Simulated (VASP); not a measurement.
# YSi2Ir2 (I4/mmm) in VASP: relaxation of cell and atoms with PBEsol

Aim: the relaxation of cell and atoms of YSi2Ir2 with PBEsol.

Everything below comes from runs of VASP 6.6.1. Logs are shortened: lines on timing, memory, paths and dates and some standing lists are left out, and cuts for length are marked.

## (1) The crystal as given

It takes space group I4/mmm (No. 139, tetragonal). The conventional cell has a = 4.078 Å, b = 4.078 Å, c = 9.987 Å, α = 90.00°, β = 90.00°, γ = 90.00°. Y (site symmetry 4/mmm) has 8 Si at 3.13 Å and 8 Ir at 3.22 Å as nearest neighbours. Si (site symmetry 4mm) is surrounded by 4 Ir at 2.41 Å and 1 Si at 2.43 Å. Ir (site symmetry -4m2) is surrounded by 4 Si at 2.41 Å.

## (2) Relaxation of cell and atoms, PBEsol

INCAR reads:

```
SYSTEM = YSi2Ir2
PREC     = Accurate       ! precision mode
ENCUT    = 600            ! plane-wave cutoff, eV
EDIFF    = 1E-6           ! SCF threshold, eV
ISMEAR   = 0              ! smearing method
SIGMA    = 0.1            ! smearing width, eV
LREAL    = .False.        ! projectors in reciprocal space
LASPH    = .True.         ! aspherical terms in the spheres
NELM     = 100            ! most SCF steps
ALGO     = Normal         ! electronic algorithm
ISIF     = 3              ! what is computed and relaxed
LWAVE    = .False.        ! write WAVECAR
LCHARG   = .False.        ! write CHGCAR
GGA      = PS             ! functional
IBRION   = 2              ! ionic algorithm
NSW      = 70             ! ionic steps
EDIFFG   = -0.005         ! ionic threshold
```

KPOINTS reads:

```
Automatic mesh
0
Gamma
  12 12 12
  0 0 0
```

POSCAR reads:

```
YSi2Ir2
1.0
   -2.0391132439      2.0391132439      4.9935166395
    2.0391132439     -2.0391132439      4.9935166395
    2.0391132439      2.0391132439     -4.9935166395
Y Si Ir
1 2 2
Direct
    0.0000000000      0.0000000000      0.0000000000
    0.3785791155      0.3785791155      0.0000000000
    0.6214208845      0.6214208845      0.0000000000
    0.7500000000      0.2500000000      0.5000000000
    0.2500000000      0.7500000000      0.5000000000
```

Potentials or basis: VASP PAW PBE potentials, release 64 (Y_sv, Si, Ir).

On the command line:

```
cat potpaw_PBE.64/Y_sv/POTCAR potpaw_PBE.64/Si/POTCAR potpaw_PBE.64/Ir/POTCAR > POTCAR
mpirun -np 1 vasp_std > vasp.out
```

OUTCAR:

```text
SYSTEM = YSi2Ir2
   PREC = Accurate
   ENCUT = 600
   EDIFF = 1E-6
   ISMEAR = 0
   LREAL = .False.
   LASPH = .True.
   NELM = 100
   ISIF = 3
   GGA = PS
   IBRION = 2
   NSW = 70
   EDIFFG = -0.005

 ion  position               nearest neighbor table
   1  0.000  0.000  0.000-   3 3.13   3 3.13   3 3.13   2 3.13   3 3.13   2 3.13   2 3.13   2 3.13
                             5 3.22   4 3.22   5 3.22   4 3.22   4 3.22   4 3.22   5 3.22   5 3.22
   2  0.379  0.379  0.000-   4 2.41   5 2.41   5 2.41   4 2.41   3 2.43   1 3.13   1 3.13   1 3.13
                             1 3.13
   3  0.621  0.621  0.000-   5 2.41   4 2.41   4 2.41   5 2.41   2 2.43   1 3.13   1 3.13   1 3.13
                             1 3.13
   4  0.750  0.250  0.500-   2 2.41   3 2.41   2 2.41   3 2.41   5 2.88   5 2.88   5 2.88   5 2.88
                             1 3.22   1 3.22   1 3.22   1 3.22
   5  0.250  0.750  0.500-   2 2.41   3 2.41   2 2.41   3 2.41   4 2.88   4 2.88   4 2.88   4 2.88
                             1 3.22   1 3.22   1 3.22   1 3.22

  LATTYP: Found a body centered tetragonal cell.
 ALAT       =     4.0782264878
 C/A-ratio  =     2.4488667584

  Lattice vectors:

 A1 = (  -2.0391132439,   2.0391132439,   4.9935166395)
 A2 = (   2.0391132439,  -2.0391132439,   4.9935166395)
 A3 = (   2.0391132439,   2.0391132439,  -4.9935166395)

Analysis of symmetry for initial positions (statically):
=====================================================================
 Subroutine PRICEL returns:
 Original cell was already a primitive cell.

 Routine SETGRP: Setting up the symmetry group for a
 body centered tetragonal supercell.

 Subroutine GETGRP returns: Found 16 space group operations
 (whereof 16 operations were pure point group operations)
 out of a pool of 16 trial point group operations.

The static configuration has the point symmetry D_4h.

Analysis of symmetry for dynamics (positions and initial velocities):
=====================================================================
 Subroutine PRICEL returns:
 Original cell was already a primitive cell.

 Routine SETGRP: Setting up the symmetry group for a
 body centered tetragonal supercell.

 Subroutine GETGRP returns: Found 16 space group operations
 (whereof 16 operations were pure point group operations)
 out of a pool of 16 trial point group operations.

The dynamic configuration has the point symmetry D_4h.

 Subroutine INISYM returns: Found 16 space group operations
 (whereof 16 operations are pure point group operations),
 and found     1 'primitive' translations

----------------------------------------------------------------------------------------

                                     Primitive cell

  volume of cell :      83.0518

  direct lattice vectors                    reciprocal lattice vectors
    -2.039113244  2.039113244  4.993516640     0.000000000  0.245204626  0.100129836
     2.039113244 -2.039113244  4.993516640     0.245204626  0.000000000  0.100129836
     2.039113244  2.039113244 -4.993516640     0.245204626  0.245204626  0.000000000

  length of vectors
     5.766383101  5.766383101  5.766383101     0.264860893  0.264860893  0.346771707

  position of ions in fractional coordinates (direct lattice)
     0.000000000  0.000000000  0.000000000
     0.378579116  0.378579116  0.000000000
     0.621420884  0.621420884  0.000000000
     0.750000000  0.250000000  0.500000000
     0.250000000  0.750000000  0.500000000

  ion indices of the primitive-cell ions
   primitive index   ion index
                 1           1
                 2           2
                 3           3
                 4           4
                 5           5

----------------------------------------------------------------------------------------

 KPOINTS: Automatic mesh

Automatic generation of k-mesh.
 Grid dimensions read from file:
 generate k-points for:   12   12   12

 Generating k-lattice:

  Cartesian coordinates                     Fractional coordinates (reciprocal lattice)
     0.000000000  0.020433719  0.008344153     0.083333333  0.000000000  0.000000000
     0.020433719  0.000000000  0.008344153     0.000000000  0.083333333  0.000000000
     0.020433719  0.020433719  0.000000000     0.000000000  0.000000000  0.083333333

  Length of vectors
     0.022071741  0.022071741  0.028897642

  Shift w.r.t. Gamma in fractional coordinates (k-lattice)
     0.000000000  0.000000000  0.000000000

 Subroutine IBZKPT returns following result:
 ===========================================

 Found    163 irreducible k-points:

 Following reciprocal coordinates:
            Coordinates               Weight
  0.000000  0.000000  0.000000      1.000000
  0.083333 -0.000000  0.000000      8.000000
  0.166667  0.000000 -0.000000      8.000000
  0.250000 -0.000000  0.000000      8.000000
  0.333333 -0.000000  0.000000      8.000000
  0.416667 -0.000000  0.000000      8.000000
[... 16 lines left out ...]
  0.500000  0.166667  0.000000     16.000000
 -0.416667  0.166667 -0.000000     16.000000
 [... further k-points ...]
   k-points           NKPTS =    163   k-points in BZ     NKDIM =    163   number of bands    NBANDS=     22
   number of dos      NEDOS =    301   number of ions     NIONS =      5
   total plane-waves  NPLWV = 110592
   dimension x,y,z NGX =    48 NGY =   48 NGZ =   48
   dimension x,y,z NGXF=    96 NGYF=   96 NGZF=   96
   ions per type =               1   2   2
   NGX,Y,Z   is equivalent  to a cutoff of  13.84, 13.84, 13.84 a.u.
   NGXF,Y,Z  is equivalent  to a cutoff of  27.68, 27.68, 27.68 a.u.
 SYSTEM =  YSi2Ir2
   PREC   = accura    normal or accurate (medium, high low for compatibility)
   ISTART =      0    job   : 0-new  1-cont  2-samecut
   ICHARG =      2    charge: 1-file 2-atom 10-const
   ISPIN  =      1    spin polarized calculation?
   LNONCOLLINEAR =      F non collinear calculations
   LSORBIT =      F    spin-orbit coupling
   LASPH  =      T    aspherical Exc in radial PAW
   ENCUT  =  600.0 eV  44.10 Ry    6.64 a.u.  11.52 11.52 11.52*2*pi/ulx,y,z
   NELM   =    100;   NELMIN=  2; NELMDL= -5     # of ELM steps
   EDIFF  = 0.1E-05   stopping-criterion for ELM
   LREAL  =      F    real-space projection
   EDIFFG = -.5E-02   stopping-criterion for IOM
   NSW    =     70    number of steps for IOM
   IBRION =      2    ionic relax: 0-MD 1-quasi-New 2-CG
   NFREE  =      1    steps in history (QN), initial steepest desc. (CG)
   ISIF   =      3    stress and relaxation
   ISYM   =      2    0-nonsym 1-usesym 2-fastsym
   POTIM  = 0.5000    time-step for ionic-motion
   TEBEG  =    0.0;   TEEND  =   0.0 temperature during run
   PSTRESS=    0.0 pullay stress
   NELECT =      37.0000    total number of electrons
   NUPDOWN=      -1.0000    fix difference up-down
   EMIN   =  10.00;   EMAX   =-10.00  energy-range for DOS
   EFERMI =   0.00;   METHOD = LEGACY
   ISMEAR =     0;   SIGMA  =   0.10  broadening in eV -4-tet -1-fermi 0-gaus
   EFERMI_NEDOS =   21; number of points for ismear=-14 and -15
   IALGO  =     38    algorithm
   IMIX   =      4    mixing-type and parameters
     AMIX     =   0.40;   BMIX     =  1.00
     AMIX_MAG =   1.60;   BMIX_MAG =  1.00
  volume/ion in A,a.u.               =      16.61       112.09
  Fermi-wavevector in a.u.,A,eV,Ry     =   1.250333  2.362787 21.270430  1.563332
  Thomas-Fermi vector in A             =   2.384332
   LORBIT       =      0    0 simple, 1 ext, 2 COOP (PROOUT), +10 PAW based schemes
   GGA     = PS    functional components
   LHFCALC =     F    Hartree Fock is set to
   AEXX    =    0.0000 exact exchange contribution
   IVDW    =     0    specifies the selected vdW correction
   LEPSILON=     F    determine dielectric tensor
   LRPA    =     F    only Hartree local field effects (RPA)
 conjugate gradient relaxation of ions
 non-spin polarized calculation
 Gauss-broadening in eV      SIGMA  =   0.10
  energy-cutoff  :      600.00
  volume of cell :       83.05
 maximum number of plane-waves:      2804
 NGX is ok and might be reduce to    48
   NGX = 23   NGY = 23   NGZ = 23

--------------------------------------- Ionic step        1  -------------------------------------------

 number of electron      37.0000000 magnetization

 Free energy of the ion-electron system (eV)
  ---------------------------------------------------
  ext. energy  EPLUGINS =         0.00000000
  ---------------------------------------------------
  free energy    TOTEN  =       -43.59838016 eV

  energy without entropy =      -43.58937065  energy(sigma->0) =      -43.59387541

------------------------ aborting loop because EDIFF is reached ----------------------------------------

  FORCE on cell =-STRESS in cart. coord.  units (eV):
  Direction    XX          YY          ZZ          XY          YZ          ZX
  --------------------------------------------------------------------------------------
  -------------------------------------------------------------------------------------
  Total       -2.7130614     -2.7130614     -2.3309556      0.0000000      0.0000000      0.0000000
  in kB      -52.3384690    -52.3384690    -44.9671535      0.0000000      0.0000000      0.0000000
  external PRESSURE =     -49.8813638 kB  Pullay stress =       0.0000000 kB
[... 180 lines left out ...]
  energy  without entropy=      -43.6236476113  energy(sigma->0) =      -43.62797127

--------------------------------------- Ionic step        6  -------------------------------------------

 number of electron      36.9999999 magnetization

 Free energy of the ion-electron system (eV)
  ---------------------------------------------------
  ext. energy  EPLUGINS =         0.00000000
  ---------------------------------------------------
  free energy    TOTEN  =       -43.63229578 eV

  energy without entropy =      -43.62364897  energy(sigma->0) =      -43.62797238

 E-fermi :   8.3728     XC(G=0): -12.0693

 val. band max:        8.3717334596   @ k =  -0.1667   0.3333   0.1667
 cond. band min:       8.3809994942   @ k =  -0.1667   0.4167   0.1667
 fundamental gap:      0.0092660346
 Fermi energy:         8.3728158381

 k-point     1 :       0.0000    0.0000    0.0000
  band No.  band energies     occupation
      1     -33.9921      2.00000
      2     -14.0533      2.00000
      3     -14.0344      2.00000
      4     -14.0344      2.00000
      5      -3.5510      2.00000
      6      -0.2754      2.00000
[... 574 lines left out ...]
      6      -0.2109      2.00000
[... 14 lines left out ...]
     21      10.2018      0.00000
     22      11.5793      0.00000

 [... further k-points ...]

------------------------ aborting loop because EDIFF is reached ----------------------------------------

  FORCE on cell =-STRESS in cart. coord.  units (eV):
  Direction    XX          YY          ZZ          XY          YZ          ZX
  --------------------------------------------------------------------------------------
  -------------------------------------------------------------------------------------
  Total        0.0097569      0.0097569      0.0114656      0.0000000      0.0000000      0.0000000
  in kB        0.1932516      0.1932516      0.2270947      0.0000000      0.0000000      0.0000000
  external PRESSURE =       0.2045326 kB  Pullay stress =       0.0000000 kB
[... 20 lines left out ...]
  FREE ENERGIE OF THE ION-ELECTRON SYSTEM (eV)
  ---------------------------------------------------
  free  energy   TOTEN  =       -43.6322957850 eV

  energy  without entropy=      -43.6236489713  energy(sigma->0) =      -43.62797238

 reached required accuracy - stopping structural energy minimisation
```

Wall time 29 min (1 thread of Intel Xeon Platinum 8488C (Sapphire Rapids), shared host); peak memory 0.68 GiB.

What came out:

| Property | Result |
| --- | --- |
| Free energy | -43.6323 eV |
| Relaxed volume | 16.18 Å³/atom |
| Relaxed cell | a = 5.719 Å, b = 5.719 Å, c = 5.719 Å, α = 138.62°, β = 138.62°, γ = 59.95° |
| Space group after relaxing (to 0.05 Å) | I4/mmm (No. 139) |
| Energy gained by relaxing | 6.8 meV/atom |
| Ionic steps | 6 |
| Pressure after relaxing | 0.0 GPa |
| Band gap on the k mesh | none (metal or under the smearing width) |

The path:
| step | energy change (eV) | largest force (eV/Å) | pressure (GPa) | volume (Å³) |
| --- | --- | --- | --- | --- |
| 1 | 0.0000 | 0.1579 | -4.99 | 83.05 |
| 2 | 0.1153 | 0.8474 | 12.00 | 76.99 |
| 3 | -0.0331 | 0.1343 | -0.13 | 81.04 |
| 4 | -0.0331 | 0.1403 | -0.04 | 81.00 |
| 5 | -0.0339 | 0.0056 | 0.02 | 80.89 |
| 6 | -0.0339 | 0.0013 | 0.02 | 80.89 |

Final structure:
```
Y Si Ir
1.0
    -2.02046    2.02046    4.95384
     2.02046   -2.02046    4.95384
     2.02046    2.02046   -4.95384
Y Si Ir
1 2 2
Direct
  0.00000 0.00000 0.00000
  0.37894 0.37894 0.00000
  0.62106 0.62106 0.00000
  0.75000 0.25000 0.50000
  0.25000 0.75000 0.50000
```

Levels at points of the mesh, in eV from the Fermi level:
```tsv
k point	band 16	band 17	band 18	band 19	band 20	band 21	band 22
(0.00, 0.00, 0.00)	-1.13	-1.13	-1.08	-0.67	0.72	2.31	2.31
(0.50, 0.00, 0.00)	-3.08	-2.40	-1.51	-0.11	1.93	2.14	3.03
(0.50, 0.50, 0.00)	-1.94	-1.79	-1.72	-1.61	1.04	1.27	3.56
(0.50, 0.50, 0.50)	-0.52	-0.52	-0.36	0.72	1.80	2.20	3.58
```

Caveat: the PAW data sets were made with another functional, which shifts forces and pressure a little.
